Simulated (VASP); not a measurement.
# HfSi under strain, part 4 of 5

Aim: follow the pressure of HfSi through compression, expansion and shear. All runs use PBEsol. Left out of this account: at least 1 further run (self-consistent run: a reference on another mesh). The start is a cell from a database of measured crystal structures.

VASP 6.6.1; PBEsol; plane waves and PAW (Hf_pv, Si).

Still holding for the runs below: Spin-orbit coupling is off here; it can split and shift levels that hold much weight on Hf by tenths of an eV or more.

So far, pressure (GPa): step 2 (bands, cell as listed) -2.56; step 3 (cell volume +4.0 %) -8.05; step 4 (cell volume +8.0 %) -12.5; step 5 (bands, sheared, principal strains -2.3, +0.4, +1.9 %) -2.26.

## Step 6: Bands, volume times 0.96

The cell is compressed evenly, with fractional positions held.

File INCAR:

```
SYSTEM = HfSi
PREC = Accurate
ENCUT = 400
EDIFF = 1E-06
NELM = 100
ISMEAR = -1
SIGMA = 0.05
LREAL = .FALSE.
ALGO = Normal
GGA = PS
NBANDS = 48
LASPH = .TRUE.
LORBIT = 11
LWAVE = .FALSE.
LCHARG = .FALSE.
KPAR = 8
```

File POSCAR:

```
HfSi
1.0
    6.7958939920      0.0000000000      0.0000000000
    0.0000000000      3.7210207777      0.0000000000
    0.0000000000      0.0000000000      5.1524102657
Hf Si
4 4
Direct
    0.1780000000      0.2500000000      0.1240000000
    0.3220000000      0.7500000000      0.6240000000
    0.6780000000      0.2500000000      0.3760000000
    0.8220000000      0.7500000000      0.8760000000
    0.0400000000      0.2500000000      0.6300000000
    0.4600000000      0.7500000000      0.1300000000
    0.5400000000      0.2500000000      0.8700000000
    0.9600000000      0.7500000000      0.3700000000
```

File KPOINTS:

```
Automatic mesh
0
Gamma
5 8 6
0 0 0
```

File KPOINTS_OPT:

```
Line mode
12
Line-mode
Reciprocal
  0.00000000   0.00000000   0.00000000 GAMMA
  0.00000000   0.50000000   0.00000000 X

  0.00000000   0.50000000   0.00000000 X
  0.00000000   0.50000000   0.50000000 S

  0.00000000   0.50000000   0.50000000 S
  0.00000000   0.00000000   0.50000000 Y

  0.00000000   0.00000000   0.50000000 Y
  0.00000000   0.00000000   0.00000000 GAMMA

  0.00000000   0.00000000   0.00000000 GAMMA
  0.50000000   0.00000000   0.00000000 Z

  0.50000000   0.00000000   0.00000000 Z
  0.50000000   0.50000000   0.00000000 U

  0.50000000   0.50000000   0.00000000 U
  0.50000000   0.50000000   0.50000000 R

  0.50000000   0.50000000   0.50000000 R
  0.50000000   0.00000000   0.50000000 T

  0.50000000   0.00000000   0.50000000 T
  0.50000000   0.00000000   0.00000000 Z

  0.00000000   0.00000000   0.50000000 Y
  0.50000000   0.00000000   0.50000000 T

  0.50000000   0.50000000   0.00000000 U
  0.00000000   0.50000000   0.00000000 X

  0.00000000   0.50000000   0.50000000 S
  0.50000000   0.50000000   0.50000000 R
```

The projector-augmented-wave data sets are Hf_pv and Si (PBE family, release 64).

On the command line:

```sh
$ mpirun -np 8 vasp_std
```

The log of the run:

```text
[... set-up lines as in an earlier step ...]
 entering main loop
       N       E                     dE             d eps       ncg     rms          rms(c)
DAV:   1     0.183244878725E+03    0.18324E+03   -0.23678E+04  5792   0.893E+02
DAV:   2    -0.636417522709E+02   -0.24689E+03   -0.23396E+03  6808   0.249E+02
DAV:   3    -0.750476632042E+02   -0.11406E+02   -0.11237E+02  7376   0.393E+01
DAV:   4    -0.751838330198E+02   -0.13617E+00   -0.13593E+00  7088   0.492E+00
DAV:   5    -0.751854149607E+02   -0.15819E-02   -0.15817E-02  7064   0.505E-01    0.977E+01
DAV:   6    -0.723762163125E+02    0.28092E+01   -0.52935E+00  6856   0.737E+00    0.607E+01
DAV:   7    -0.721896485157E+02    0.18657E+00   -0.30878E+00  7120   0.605E+00    0.769E+00
DAV:   8    -0.720615596927E+02    0.12809E+00   -0.46023E-01  6488   0.231E+00    0.166E+00
DAV:   9    -0.720611720352E+02    0.38766E-03   -0.47389E-02  7088   0.788E-01    0.411E-01
DAV:  10    -0.720610078045E+02    0.16423E-03   -0.10253E-03  6784   0.116E-01    0.125E-01
DAV:  11    -0.720610037213E+02    0.40832E-05   -0.77252E-05  7248   0.307E-02    0.504E-02
DAV:  12    -0.720610034680E+02    0.25326E-06   -0.40612E-06  6280   0.691E-03
   1 F= -.72061003E+02 E0= -.72052984E+02  d E =-.160392E-01
 Start KPOINTS_OPT (optional k-point list driver)
k-point batch [1-60\144]
       N       E                     dE             ncg
DAV:   1    -0.102846082759E+05   -0.60396E+05     5808
DAV:   2    -0.251962118412E+05   -0.14912E+05     6800
DAV:   3    -0.259035928961E+05   -0.70738E+03     7424
DAV:   4    -0.259128975665E+05   -0.93047E+01     7136
DAV:   5    -0.259130220851E+05   -0.12452E+00     7072
DAV:   6    -0.259130246977E+05   -0.26126E-02     7224
DAV:   7    -0.259130247665E+05   -0.68818E-04     7136
DAV:   8    -0.259130247685E+05   -0.19926E-05     5584
DAV:   9    -0.259130247686E+05   -0.11057E-06     4544
[...]
k-point batch [121-144\144]
       N       E                     dE             ncg
DAV:   1     0.312230489278E+05   -0.41877E+05     2320
DAV:   2     0.250321674218E+05   -0.61909E+04     2776
DAV:   3     0.247427323663E+05   -0.28944E+03     3008
DAV:   4     0.247393228260E+05   -0.34095E+01     2912
DAV:   5     0.247392846941E+05   -0.38132E-01     2816
DAV:   6     0.247392840637E+05   -0.63037E-03     2976
DAV:   7     0.247392840516E+05   -0.12039E-04     2792
DAV:   8     0.247392840514E+05   -0.25612E-06     2184
```

It took 38 s on 8 MPI ranks of Intel Xeon Platinum 8488C (Sapphire Rapids), shared host; peak memory 3.5 GiB.

Parts of OUTCAR (step 6):

```text
   ENCUT  =  400.0 eV  29.40 Ry    5.42 a.u.  11.08  6.07  8.40*2*pi/ulx,y,z

   NELECT =      56.0000    total number of electrons

 E-fermi :   7.7737

 k-point     1 :       0.0000    0.0000    0.0000
  band No.  band energies     occupation
    ...
     24       5.4089      2.00000
     25       6.9437      2.00000
     26       7.4257      1.99810
     27       7.4289      1.99798
     28       7.5235      1.98666
     29       8.0417      0.00936
     30       8.5231      0.00000
     31       8.7243      0.00000
     32       8.8536      0.00000
     33       9.2348      0.00000
    ...

  Total        2.7832106      4.1366480      3.4200231      0.0000000     -0.0000000      0.0000000
  in kB       34.2245329     50.8674570     42.0552769      0.0000000     -0.0000000      0.0000000
  external PRESSURE =      42.3824222 kB  Pullay stress =       0.0000000 kB

 POSITION                                       TOTAL-FORCE (eV/Angst)
 -----------------------------------------------------------------------------------
      1.20967      0.93026      0.63890        -0.358711     -0.000000     -0.039686
      2.18828      2.79077      3.21510         0.358711     -0.000000     -0.039686
      4.60762      0.93026      1.93731        -0.358711      0.000000      0.039686
      5.58622      2.79077      4.51351         0.358711      0.000000      0.039686
      0.27184      0.93026      3.24602         0.232292     -0.000000      0.883191
      3.12611      2.79077      0.66981        -0.232292     -0.000000      0.883191
      3.66978      0.93026      4.48260         0.232292     -0.000000     -0.883191
      6.52406      2.79077      1.90639        -0.232292     -0.000000     -0.883191
 -----------------------------------------------------------------------------------
    total drift:                               -0.000000      0.000000      0.000000

  FREE ENERGIE OF THE ION-ELECTRON SYSTEM (eV)
  ---------------------------------------------------
  free  energy   TOTEN  =       -72.0610034680 eV

  energy  without entropy=      -72.0449642211  energy(sigma->0) =      -72.05298384

[... 4 parts as in an earlier step ...]

[... 12 further parts left out ...]
```

Numbers from this step:

```yaml
scf_cycles: 12
irreducible_k_points: 60
symmetry_operations: 8
free_energy_toten: -72.0610 eV
energy_at_zero_smearing: -72.0530 eV
fermi_energy: 7.774 eV
pressure: 4.238 GPa
```

The electronic bands at the labelled points (eV, zero at the Fermi level; # counts the bands kept in this run):

```csv
point,#11,#12,#13,#14,#15,#16,#17,#18
Γ,-0.83,-0.35,-0.34,-0.25,0.27,0.75,0.95,1.08
0.45 of the way,-1.37,-1.34,-1.04,-0.98,0.59,1.64,1.82,1.97
X,-2.04,-2.04,-1.60,-1.60,2.10,2.10,2.76,2.76
0.55 of the way,-1.46,-1.46,-1.06,-1.06,0.81,0.81,2.08,2.08
S,-0.80,-0.80,-0.56,-0.56,-0.02,-0.02,0.89,0.89
0.55 of the way,-1.78,-1.78,0.14,0.14,0.67,0.67,1.36,1.36
Y,-1.35,-1.35,-0.08,-0.08,0.90,0.90,0.91,0.91
0.45 of the way,-1.05,-0.35,-0.21,-0.15,-0.11,0.55,0.64,1.50
Γ,-0.83,-0.35,-0.34,-0.25,0.27,0.75,0.95,1.08
0.45 of the way,-0.82,-0.75,-0.65,-0.02,0.28,0.47,0.77,1.14
Z,-0.79,-0.79,-0.75,-0.75,0.16,0.16,1.07,1.07
0.45 of the way,-1.70,-1.70,-0.94,-0.94,1.26,1.26,1.96,1.96
U,-1.91,-1.91,-1.91,-1.91,3.06,3.06,3.06,3.06
0.55 of the way,-1.77,-1.77,-1.77,-1.77,2.35,2.35,2.35,2.35
R,-1.69,-1.69,-1.69,-1.69,2.00,2.00,2.00,2.00
0.55 of the way,-1.51,-1.51,-0.71,-0.71,0.88,0.88,1.07,1.07
T,-1.37,-1.37,-0.63,-0.63,0.54,0.54,1.32,1.32
0.55 of the way,-1.09,-1.09,-0.60,-0.60,0.59,0.59,0.80,0.80
Z,-0.79,-0.79,-0.75,-0.75,0.16,0.16,1.07,1.07
jump to Y,-1.35,-1.35,-0.08,-0.08,0.90,0.90,0.91,0.91
0.55 of the way,-1.42,-1.42,-0.43,-0.43,0.63,0.63,1.17,1.17
T,-1.37,-1.37,-0.63,-0.63,0.54,0.54,1.32,1.32
jump to U,-1.91,-1.91,-1.91,-1.91,3.06,3.06,3.06,3.06
0.45 of the way,-1.98,-1.98,-1.75,-1.75,2.56,2.56,2.87,2.87
X,-2.04,-2.04,-1.60,-1.60,2.10,2.10,2.76,2.76
jump to S,-0.80,-0.80,-0.56,-0.56,-0.02,-0.02,0.89,0.89
```

Of the projections kept (Hf, Si), the largest for each band there, as a share of the weight inside these atoms' spheres; weight between the spheres isn't counted:

```csv
point,#11,#12,#13,#14,#15,#16,#17,#18
Γ,Hf 0.93,Hf 0.97,Hf 0.77,Hf 1.00,Hf 0.75,Hf 0.91,Hf 0.97,Hf 0.90
X,Hf 0.88,Hf 0.88,Hf 0.91,Hf 0.91,Hf 0.98,Hf 0.98,Hf 0.80,Hf 0.80
S,Hf 0.86,Hf 0.86,Hf 0.91,Hf 0.91,Hf 0.95,Hf 0.95,Hf 0.82,Hf 0.82
Y,Hf 0.75,Hf 0.75,Hf 0.83,Hf 0.83,Hf 0.70,Hf 0.70,Hf 0.96,Hf 0.96
Γ,Hf 0.93,Hf 0.97,Hf 0.77,Hf 1.00,Hf 0.75,Hf 0.91,Hf 0.97,Hf 0.90
Z,Hf 0.87,Hf 0.87,Hf 0.88,Hf 0.88,Hf 0.73,Hf 0.73,Hf 0.95,Hf 0.95
```

Force by atom:

```csv
atom,x (eV/Å),y (eV/Å),z (eV/Å),size
Hf1,-0.359,0.000,-0.040,0.361
Hf2,0.359,0.000,-0.040,0.361
Hf3,-0.359,0.000,0.040,0.361
Hf4,0.359,0.000,0.040,0.361
Si5,0.232,0.000,0.883,0.913
Si6,-0.232,0.000,0.883,0.913
Si7,0.232,0.000,-0.883,0.913
Si8,-0.232,0.000,-0.883,0.913
```

 The pressure is 4.24 GPa.

Between step 2 and this run (cell volume -4.0 %) the value for the pressure moves from -2.56 GPa to 4.24 GPa.

## Step 7: Bands, volume times 0.92

The cell is scaled evenly once more. A prediction first. A least-squares parabola for the 4 pressures of evenly scaled cells so far, P = -2.54 -153.2 t +310 t² GPa with t = ln(V/V₁) and V₁ the volume at scale 1, gives 12.39 GPa at t = -0.0834.

INCAR is that of step 6.

Changes to POSCAR since step 6:

```diff
@@ -2,5 +2,5 @@
 1.0
-    6.7958939920      0.0000000000      0.0000000000
-    0.0000000000      3.7210207777      0.0000000000
-    0.0000000000      0.0000000000      5.1524102657
+    6.7001644238      0.0000000000      0.0000000000
+    0.0000000000      3.6686050525      0.0000000000
+    0.0000000000      0.0000000000      5.0798314393
 Hf Si
```

KPOINTS is that of step 6.

KPOINTS_OPT is that of step 6.

On the command line:

```sh
$ mpirun -np 8 vasp_std
```

The log of the run:

```text
[... set-up lines as in an earlier step ...]
 entering main loop
       N       E                     dE             d eps       ncg     rms          rms(c)
DAV:   1     0.186259595444E+03    0.18626E+03   -0.23916E+04  5768   0.902E+02
DAV:   2    -0.632639750729E+02   -0.24952E+03   -0.23648E+03  6840   0.251E+02
DAV:   3    -0.746539347749E+02   -0.11390E+02   -0.11235E+02  7384   0.397E+01
DAV:   4    -0.747782178066E+02   -0.12428E+00   -0.12410E+00  7120   0.475E+00
DAV:   5    -0.747795693896E+02   -0.13516E-02   -0.13514E-02  7072   0.476E-01    0.104E+02
DAV:   6    -0.720894596467E+02    0.26901E+01   -0.49090E+00  6808   0.727E+00    0.647E+01
DAV:   7    -0.719056164679E+02    0.18384E+00   -0.30065E+00  7136   0.606E+00    0.780E+00
DAV:   8    -0.717770993804E+02    0.12852E+00   -0.47785E-01  6480   0.238E+00    0.169E+00
DAV:   9    -0.717770909503E+02    0.84301E-05   -0.46355E-02  7008   0.787E-01    0.392E-01
DAV:  10    -0.717769380104E+02    0.15294E-03   -0.93285E-04  6768   0.113E-01    0.120E-01
DAV:  11    -0.717769319628E+02    0.60477E-05   -0.76495E-05  7112   0.312E-02    0.601E-02
DAV:  12    -0.717769319564E+02    0.63683E-08   -0.35438E-06  6256   0.674E-03
   1 F= -.71776932E+02 E0= -.71769235E+02  d E =-.153934E-01
 Start KPOINTS_OPT (optional k-point list driver)
k-point batch [1-60\144]
       N       E                     dE             ncg
DAV:   1    -0.880542602667E+04   -0.60078E+05     5784
DAV:   2    -0.238348881029E+05   -0.15029E+05     6840
DAV:   3    -0.245484214874E+05   -0.71353E+03     7304
DAV:   4    -0.245575876900E+05   -0.91662E+01     7072
DAV:   5    -0.245577058208E+05   -0.11813E+00     7080
DAV:   6    -0.245577081959E+05   -0.23751E-02     7160
DAV:   7    -0.245577082551E+05   -0.59123E-04     7112
DAV:   8    -0.245577082568E+05   -0.17886E-05     5504
DAV:   9    -0.245577082569E+05   -0.96890E-07     4584
[...]
k-point batch [121-144\144]
       N       E                     dE             ncg
DAV:   1     0.310700441292E+05   -0.42383E+05     2312
DAV:   2     0.248346567869E+05   -0.62354E+04     2792
DAV:   3     0.245493971445E+05   -0.28526E+03     3048
DAV:   4     0.245463493624E+05   -0.30478E+01     2888
DAV:   5     0.245463174001E+05   -0.31962E-01     2776
DAV:   6     0.245463168755E+05   -0.52468E-03     2952
DAV:   7     0.245463168653E+05   -0.10132E-04     2744
DAV:   8     0.245463168651E+05   -0.21094E-06     2272
```

It took 39 s on 8 MPI ranks; peak memory 3.4 GiB.

Parts of OUTCAR (step 7):

```text
   ENCUT  =  400.0 eV  29.40 Ry    5.42 a.u.  10.93  5.98  8.28*2*pi/ulx,y,z

   NELECT =      56.0000    total number of electrons

 E-fermi :   8.1521

 k-point     1 :       0.0000    0.0000    0.0000
  band No.  band energies     occupation
    ...
     24       5.8231      2.00000
     25       7.2697      2.00000
     26       7.7643      1.99914
     27       7.8085      1.99793
     28       7.8648      1.99363
     29       8.4526      0.00490
     30       8.9388      0.00000
     31       9.1254      0.00000
     32       9.2612      0.00000
     33       9.6754      0.00000
    ...

  Total        9.0164974     10.4685972     10.0392966      0.0000000      0.0000000      0.0000000
  in kB      115.6945020    134.3270110    128.8184730      0.0000000      0.0000000      0.0000000
  external PRESSURE =     126.2799953 kB  Pullay stress =       0.0000000 kB

 POSITION                                       TOTAL-FORCE (eV/Angst)
 -----------------------------------------------------------------------------------
      1.19263      0.91715      0.62990        -0.428437     -0.000000     -0.055328
      2.15745      2.75145      3.16981         0.428437      0.000000     -0.055328
      4.54271      0.91715      1.91002        -0.428437      0.000000      0.055328
      5.50754      2.75145      4.44993         0.428437      0.000000      0.055328
      0.26801      0.91715      3.20029         0.242966      0.000000      0.972573
      3.08208      2.75145      0.66038        -0.242966      0.000000      0.972573
      3.61809      0.91715      4.41945         0.242966      0.000000     -0.972573
      6.43216      2.75145      1.87954        -0.242966     -0.000000     -0.972573
 -----------------------------------------------------------------------------------
    total drift:                               -0.000000      0.000000     -0.000000

  FREE ENERGIE OF THE ION-ELECTRON SYSTEM (eV)
  ---------------------------------------------------
  free  energy   TOTEN  =       -71.7769319564 eV

  energy  without entropy=      -71.7615385738  energy(sigma->0) =      -71.76923527

[... 5 parts as in an earlier step ...]

[... 11 further parts left out ...]
```

Numbers from this step:

- free energy (TOTEN): -71.7769 eV
- energy at zero smearing: -71.7692 eV
- Fermi energy: 8.152 eV
- pressure: 12.63 GPa

Electronic bands along the path, in eV, zero at the Fermi level; # counts the bands kept in this run:

```csv
point,#11,#12,#13,#14,#15,#16,#17,#18
Γ,-0.88,-0.39,-0.34,-0.29,0.30,0.79,0.97,1.11
0.55 of the way,-1.75,-1.57,-1.19,-1.11,0.87,1.94,2.21,2.33
X,-2.10,-2.10,-1.60,-1.60,2.22,2.22,2.92,2.92
0.45 of the way,-1.58,-1.58,-1.31,-1.31,1.18,1.18,2.34,2.34
S,-0.83,-0.83,-0.60,-0.60,-0.04,-0.04,0.92,0.92
0.45 of the way,-1.73,-1.73,-0.06,-0.06,0.63,0.63,1.59,1.59
Y,-1.40,-1.40,-0.06,-0.06,0.94,0.94,0.97,0.97
0.45 of the way,-1.13,-0.36,-0.23,-0.16,-0.08,0.57,0.76,1.56
Γ,-0.88,-0.39,-0.34,-0.29,0.30,0.79,0.97,1.11
0.55 of the way,-0.93,-0.84,-0.65,-0.15,0.24,0.66,0.74,1.06
Z,-0.83,-0.83,-0.79,-0.79,0.21,0.21,1.12,1.12
0.45 of the way,-1.75,-1.75,-0.99,-0.99,1.32,1.32,2.05,2.05
U,-1.95,-1.95,-1.95,-1.95,3.23,3.23,3.23,3.23
0.45 of the way,-1.87,-1.87,-1.87,-1.87,2.63,2.63,2.63,2.63
R,-1.75,-1.75,-1.75,-1.75,2.08,2.08,2.08,2.08
0.45 of the way,-1.77,-1.77,-0.91,-0.91,1.15,1.15,1.21,1.21
T,-1.41,-1.41,-0.66,-0.66,0.59,0.59,1.37,1.37
0.45 of the way,-1.17,-1.17,-0.60,-0.60,0.68,0.68,0.86,0.86
Z,-0.83,-0.83,-0.79,-0.79,0.21,0.21,1.12,1.12
jump to Y,-1.40,-1.40,-0.06,-0.06,0.94,0.94,0.97,0.97
0.45 of the way,-1.46,-1.46,-0.36,-0.36,0.72,0.72,1.17,1.17
T,-1.41,-1.41,-0.66,-0.66,0.59,0.59,1.37,1.37
jump to U,-1.95,-1.95,-1.95,-1.95,3.23,3.23,3.23,3.23
0.55 of the way,-2.06,-2.06,-1.73,-1.73,2.58,2.58,2.98,2.98
X,-2.10,-2.10,-1.60,-1.60,2.22,2.22,2.92,2.92
jump to S,-0.83,-0.83,-0.60,-0.60,-0.04,-0.04,0.92,0.92
```

Of the projections kept (Hf, Si), the largest for each band there, as a share of the weight inside these atoms' spheres; weight between the spheres isn't counted:

```csv
point,#11,#12,#13,#14,#15,#16,#17,#18
Γ,Hf 0.93,Hf 0.97,Hf 0.76,Hf 1.00,Hf 0.78,Hf 0.91,Hf 0.96,Hf 0.89
X,Hf 0.88,Hf 0.88,Hf 0.91,Hf 0.91,Hf 0.98,Hf 0.98,Hf 0.81,Hf 0.81
S,Hf 0.86,Hf 0.86,Hf 0.91,Hf 0.91,Hf 0.94,Hf 0.94,Hf 0.81,Hf 0.81
Y,Hf 0.76,Hf 0.76,Hf 0.84,Hf 0.84,Hf 0.96,Hf 0.96,Hf 0.73,Hf 0.73
Γ,Hf 0.93,Hf 0.97,Hf 0.76,Hf 1.00,Hf 0.78,Hf 0.91,Hf 0.96,Hf 0.89
Z,Hf 0.87,Hf 0.87,Hf 0.88,Hf 0.88,Hf 0.73,Hf 0.73,Hf 0.94,Hf 0.94
```

Force by atom:

```csv
atom,x (eV/Å),y (eV/Å),z (eV/Å),size
Hf1,-0.43,0.00,-0.06,0.43
Hf2,0.43,0.00,-0.06,0.43
Hf3,-0.43,0.00,0.06,0.43
Hf4,0.43,0.00,0.06,0.43
Si5,0.24,0.00,0.97,1.00
Si6,-0.24,0.00,0.97,1.00
Si7,0.24,0.00,-0.97,1.00
Si8,-0.24,0.00,-0.97,1.00
```

 The pressure is 12.63 GPa. The parabola predicted 12.39 GPa, -0.24 GPa off.

[end of part 4 of 5]

[Lines on the potential files, build, host, timing and source positions are cut from VASP's logs without a mark.]

[Logs are printed without paths, hosts, clocks, repeated set-up lines and the standing remarks that a program may print on its own settings, such as how far it seeks lower states.]

[Hosts, paths, dates, database ids (printed as entryN), source tags and the programs' standing remarks are cut or masked in the printed files.]

[A measured line is paired with the nearest computed mode of its activity, which favours agreement.]

[In band tables of VASP the shares of atoms and orbitals are scaled to a sum of 1 inside the atoms' spheres.]
